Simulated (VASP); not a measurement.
## ScIr: single point with PBEsol

The system is ScIr.

```
Sc Ir
1.0
     3.20600    0.00000    0.00000
     0.00000    3.20600    0.00000
     0.00000    0.00000    3.20600
Sc Ir
1 1
Direct
  0.50000 0.50000 0.50000
  0.00000 0.00000 0.00000
```

```json
{
  "Program": "VASP 6.6.1",
  "Task": "single point",
  "Functional": "PBEsol",
  "Potentials or basis": "VASP PAW PBE potentials, release 64 (Sc_sv, Ir)",
  "Cutoff": "520 eV",
  "k mesh": "6 × 6 × 6",
  "Occupations": "gaussian, width 0.1 eV",
  "Spin": "no spin polarisation",
  "Dipole correction": "no",
  "Further INCAR settings": "ALGO = Normal; EDIFF = 1e-07; NBANDS = 17"
}
```

```json
{
  "Pressure": "-2.2 GPa",
  "Band gap on the k mesh": "none (metal or under the smearing width)"
}
```

Levels at points of the mesh, in eV from the Fermi level:
```tsv
k point	band 6	band 7	band 8	band 9	band 10	band 11	band 12	band 13	band 14	band 15
(0.00, 0.00, 0.00)	-4.94	-4.94	-1.83	-1.83	-1.83	2.33	2.33	4.46	4.46	4.46
(0.50, 0.00, 0.00)	-3.85	-3.00	-2.27	-2.27	-1.25	0.25	0.41	1.76	1.76	3.42
(0.50, 0.50, 0.00)	-4.90	-3.19	-3.19	-0.29	0.33	0.86	0.86	2.89	4.45	4.69
(0.50, 0.50, 0.50)	-3.63	-3.63	-1.03	-1.03	-1.03	-0.21	-0.21	4.46	4.54	4.54
```

It took 9.8 s on 1 thread of AMD EPYC 9R14 (Zen 4), on a shared host, peak memory 0.11 GiB.

Caveat: the PAW data sets were made with another functional, which shifts forces and pressure a little. Spin-orbit coupling is left out, which matters for the levels of Ir.
